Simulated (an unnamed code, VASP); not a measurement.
# Ge (Germanium): VASP beside the unnamed code

Wanted: the spread between two codes on one cell, functional and k mesh. The cell is taken from a series of runs on this material, whose earlier steps may have relaxed, scaled, displaced or heated it; both programs get it as it stands. Other levels of theory on this material are compared in a session of their own.

Method: plane waves, with VASP 6.6.1 beside it; PBEsol, in the unnamed code.

### 1. Starting point

It takes space group Fd-3m (No. 227, cubic). Conventional cell: a = 5.599 Å, b = 5.599 Å, c = 5.599 Å, α = 90.00°, β = 90.00°, γ = 90.00°. Nearest to Ge lie 4 Ge at 2.42 Å.

### 2. The unnamed code: zone-centre phonons, PBEsol

The unnamed code runs on its PAW soft_1 files.

Second derivatives magnify differences that forces hide, and they need a tight electronic threshold.

Input file input.yaml:

```yaml
crystal:
  lattice:
    - [-0.0001969461, 2.7993207541, 2.7993207541]
    - [2.7993207541, -0.0001969461, 2.7993207541]
    - [2.7993207541, 2.7993207541, -0.0001969461]
  atoms:
    - { symbol: Ge, position: [0.4999771075, 0.4999771075, 0.4999771075] }
    - { symbol: Ge, position: [0.7500228925, 0.7500228925, 0.7500228925] }
kpoints:
  mp_grid: { grid: [12, 12, 12], shift: [0.5, 0.5, 0.5] }
hamiltonian:
  xc: pbesol
  pseudopotentials: { kind: paw, paw: { folder: soft_1 }, xc_functional: pbe }
scf:
  occupations: { method: gaussian, width: 0.015 }
output:
  eigenvalues: true
phonons:
  method: dfpt
```

The run is started by

```sh
$ dft run input.yaml --threads 4 --pin off --max-ram 10240MiB --backend cpu --events-out ev --progress --plain --runs-dir out
```

Numbers of over 12 decimals in the logs are rounded to 6 here.

The program printed:

```text
Engine: dft, aarch64-unknown-linux-gnu
Pseudopotentials: kind: paw
Pseudopotential: Ge, paw, valence charge 14, recommended cutoff 420 eV (normal), soft_1/Ge.paw
Functional definition: PBEsol
  exchange = pbesol_x
  correlation = pbesol_c
Crystal: 2 atoms, lattice volume = 43.877 Å³
Basis set: ecut = 420 eV, 869 PW (Γ), exchange–correlation on 64×64×64 points (8 copies of the dense FFT grid, shifted against one another)
Bands: 18, of which v1, the nominal top of the filled ones, is band 14 counted from 1 (13 counted from 0)
Symmetry: 12 space group operations
k-points: 468 of 1728 (irreducible under 2 space group operations, time reversal used)
Non-local potential: Ge, projectors of the file, l = 0: 2, l = 1: 2, l = 2: 3, l = 3: 1
PAW form: soft (Blöchl's): semilocal exchange-correlation on the pseudo side does not see the compensation charge
PAW frozen core: Ge, regenerated for the run's functional, and the local potential with it (the file was generated under x = pbe(κ = 0.804, μ = 0.219515), c = pbe(β = 0.066725))
PAW one-centre angular grid: Ge, 590 points (default); XC on 64 Gauss nodes
Initial density: superposition of atomic densities (chi_scale 0.1, normalization cell)
Initial wavefunctions: pseudopotential atomic-orbital guess
Functional: x = pbesol(κ = 0.804, μ = 0.123457), c = pbesol(β = 0.046)
SCF iter   1: F=—  HF=-8507.065907 eV  |F-HF|=—  |Δ(HF+E_count)|=         —  Δρ=3.67e-2  dr2=4.70e-1  ethr=3.10e-3  ⟨swp⟩=6.0  Hψ=39158  notcnv=0
preconditioner: auto → none  [insulator: Δε(μ)=0.366 eV  Ē_g=23.428 eV  σ=0.015 eV  W_gap=1.00  n_scr=14 (ndim 8)  ℏωp=29.7 eV  f_vac=0.000  D(μ)=0.00/eV (n_scr^D=0)  ε∞_Penn≈2.6]
SCF iter   2: F=—  HF=-8506.997531 eV  |F-HF|=—  |Δ(HF+E_count)|=   6.84e-2  Δρ=1.75e-2  dr2=8.77e-2  ethr=1.68e-3  ⟨swp⟩=2.0  Hψ=13882  notcnv=0
SCF iter   3: F=—  HF=-8506.990917 eV  |F-HF|=—  |Δ(HF+E_count)|=   6.61e-3  Δρ=1.85e-3  dr2=3.90e-4  ethr=3.13e-4  ⟨swp⟩=2.6  Hψ=12099  notcnv=0
SCF iter   4: F=—  HF=-8506.991111 eV  |F-HF|=—  |Δ(HF+E_count)|=   1.95e-4  Δρ=4.07e-4  dr2=5.39e-5  ethr=1.39e-6  ⟨swp⟩=2.0  Hψ=15714  notcnv=0
SCF iter   5: F=—  HF=-8506.990981 eV  |F-HF|=—  |Δ(HF+E_count)|=   1.30e-4  Δρ=6.09e-5  dr2=1.20e-6  ethr=1.93e-7  ⟨swp⟩=2.0  Hψ=14976  notcnv=0
SCF iter   6: F=—  HF=-8506.990982 eV  |F-HF|=—  |Δ(HF+E_count)|=   9.15e-7  Δρ=2.61e-5  dr2=1.64e-7  ethr=4.27e-9  ⟨swp⟩=2.0  Hψ=14346  notcnv=0
SCF iter   7: F=—  HF=-8506.990982 eV  |F-HF|=—  |Δ(HF+E_count)|=   1.20e-7  Δρ=1.56e-6  dr2=5.61e-10  ethr=5.84e-10  ⟨swp⟩=2.0  Hψ=14976  notcnv=0
SCF iter   8: F=-8506.990982 eV  HF=-8506.990982 eV  |F-HF|=0.00e0  |Δ(HF+E_count)|=  3.64e-11  Δρ=6.92e-8  dr2=1.07e-12  ethr=1.00e-12  ⟨swp⟩=4.1  Hψ=40742  notcnv=0
SCF 1 converged in 8 iterations: F = -8506.990982 eV  dr2 = 1.07e-12
  greatest PAW one-centre occupation: 0.998 electrons in one spin orbital (limit 2), on the Ge atom at site 1 (counted from 0), in its partial waves of l = 2
DFPT response loops at Γ: preconditioner auto → none (the input reference at scf.mixing.eps_inf says where Resta's filter doesn't serve); β = 0.50; Broyden in place of MSR1
SCF converged after 8 iterations
Free energy (F): -8506.990982 eV
Harris-Foulkes:  -8506.990982 eV  (|F-HF|=0.00e0)
Internal energy: -8506.990982 eV  (E = F + TS)
E sigma→0 (E₀):  -8506.990982 eV
Fermi energy:    8.921498 eV
--- Per-component energies (eV) ---
  E_band       = -293.495158
  E_kinetic    = 186.780861
  E_local      = -4458.608325  (includes V_loc(G=0)·N_el)
  E_nonlocal   = 439.253845
  E_hartree    = 2127.010215
  E_xc         = -142.707417
  E_vxc        = -131.013354  (∫ρ·V_xc dr)
  E_paw        = -3945.113439  (= ΣΔE_a)
  E_vpaw       = -583.928682  (= ΣTr[D̂ρ^β])
  E_aug_tail   = 0.000028  (compensation charges beyond the density's cutoff)
  E_ewald      = -2715.442626
  E_core_change = 1.835876  (= ΣΔE_core)
  E_smearing   = -0.000000  (= −TS)
  E_closure    = -0.000000  (closes the sum)
  Σ components = -8506.990982   (vs F -8506.990982, Δ=0.00e0)
--- Band table (eV; the first three rows and the last of 468) ---
  k-point 0: bands = [... 10 lower, -4.1833, 8.1782, 8.7830, 8.7830, 9.6075, 11.4339, 11.4339, 11.4602]
  k-point 1: bands = [... 10 lower, -4.0667, 6.9678, 8.2822, 8.7061, 10.1511, 11.5563, 11.6527, 12.2291]
  k-point 2: bands = [... 10 lower, -3.7792, 5.3496, 7.8270, 8.3723, 10.0342, 11.9894, 12.2657, 13.4240]
  k-point 467: bands = [... 10 lower, -2.0187, 1.0737, 7.1267, 7.3263, 9.3062, 12.4824, 12.6409, 15.9250]
--- Phonons (Γ-DFPT): 1 representative perturbation + reference, on 468 of 1728 k-points (Σ response iterations 3) ---
  k mesh reduced under 2 symmetry operations, with k and −k counted as one. Each operation leaves every solved perturbation unchanged. A smaller set is not used because it would not reduce the number of displacements times k-points to solve
  ASR residual: 1.055e-5 → 0.000e0 eV/Å²; symmetrization residual: 1.736e-12 eV/Å²
  ASR residual per site (eV/Å²): 1.05e-5 1.05e-5
  Γ frequencies (cm⁻¹): 0.00 0.00 0.00 301.52 301.53 301.53
  non-analytic LO–TO correction: not included (Born effective charges unavailable; polar crystals: no LO–TO splitting at Γ)
```

The job ended after 34 s (4 threads of Arm Neoverse N1, shared host; peak memory 1.3 GiB).

In the SCF lines HF is the Harris–Foulkes energy and dr2 the Hartree energy of the density residual, in eV; the loop may stop once dr2 is under the threshold and the program's other checks hold. Hψ counts applications of the Hamiltonian.

(Continued in part 2 of 3.)

[Lines on the potential files, build, host, timing and source positions are cut from VASP's logs without a mark.]

[Logs are printed without paths, hosts, clocks, repeated set-up lines and the standing remarks that a program may print on its own settings, such as how far it seeks lower states.]

[Hosts, paths, dates, database ids (printed as entryN), source tags and the programs' standing remarks are cut or masked in the printed files.]

[VASP runs that did not converge can be left out without a line of their own.]
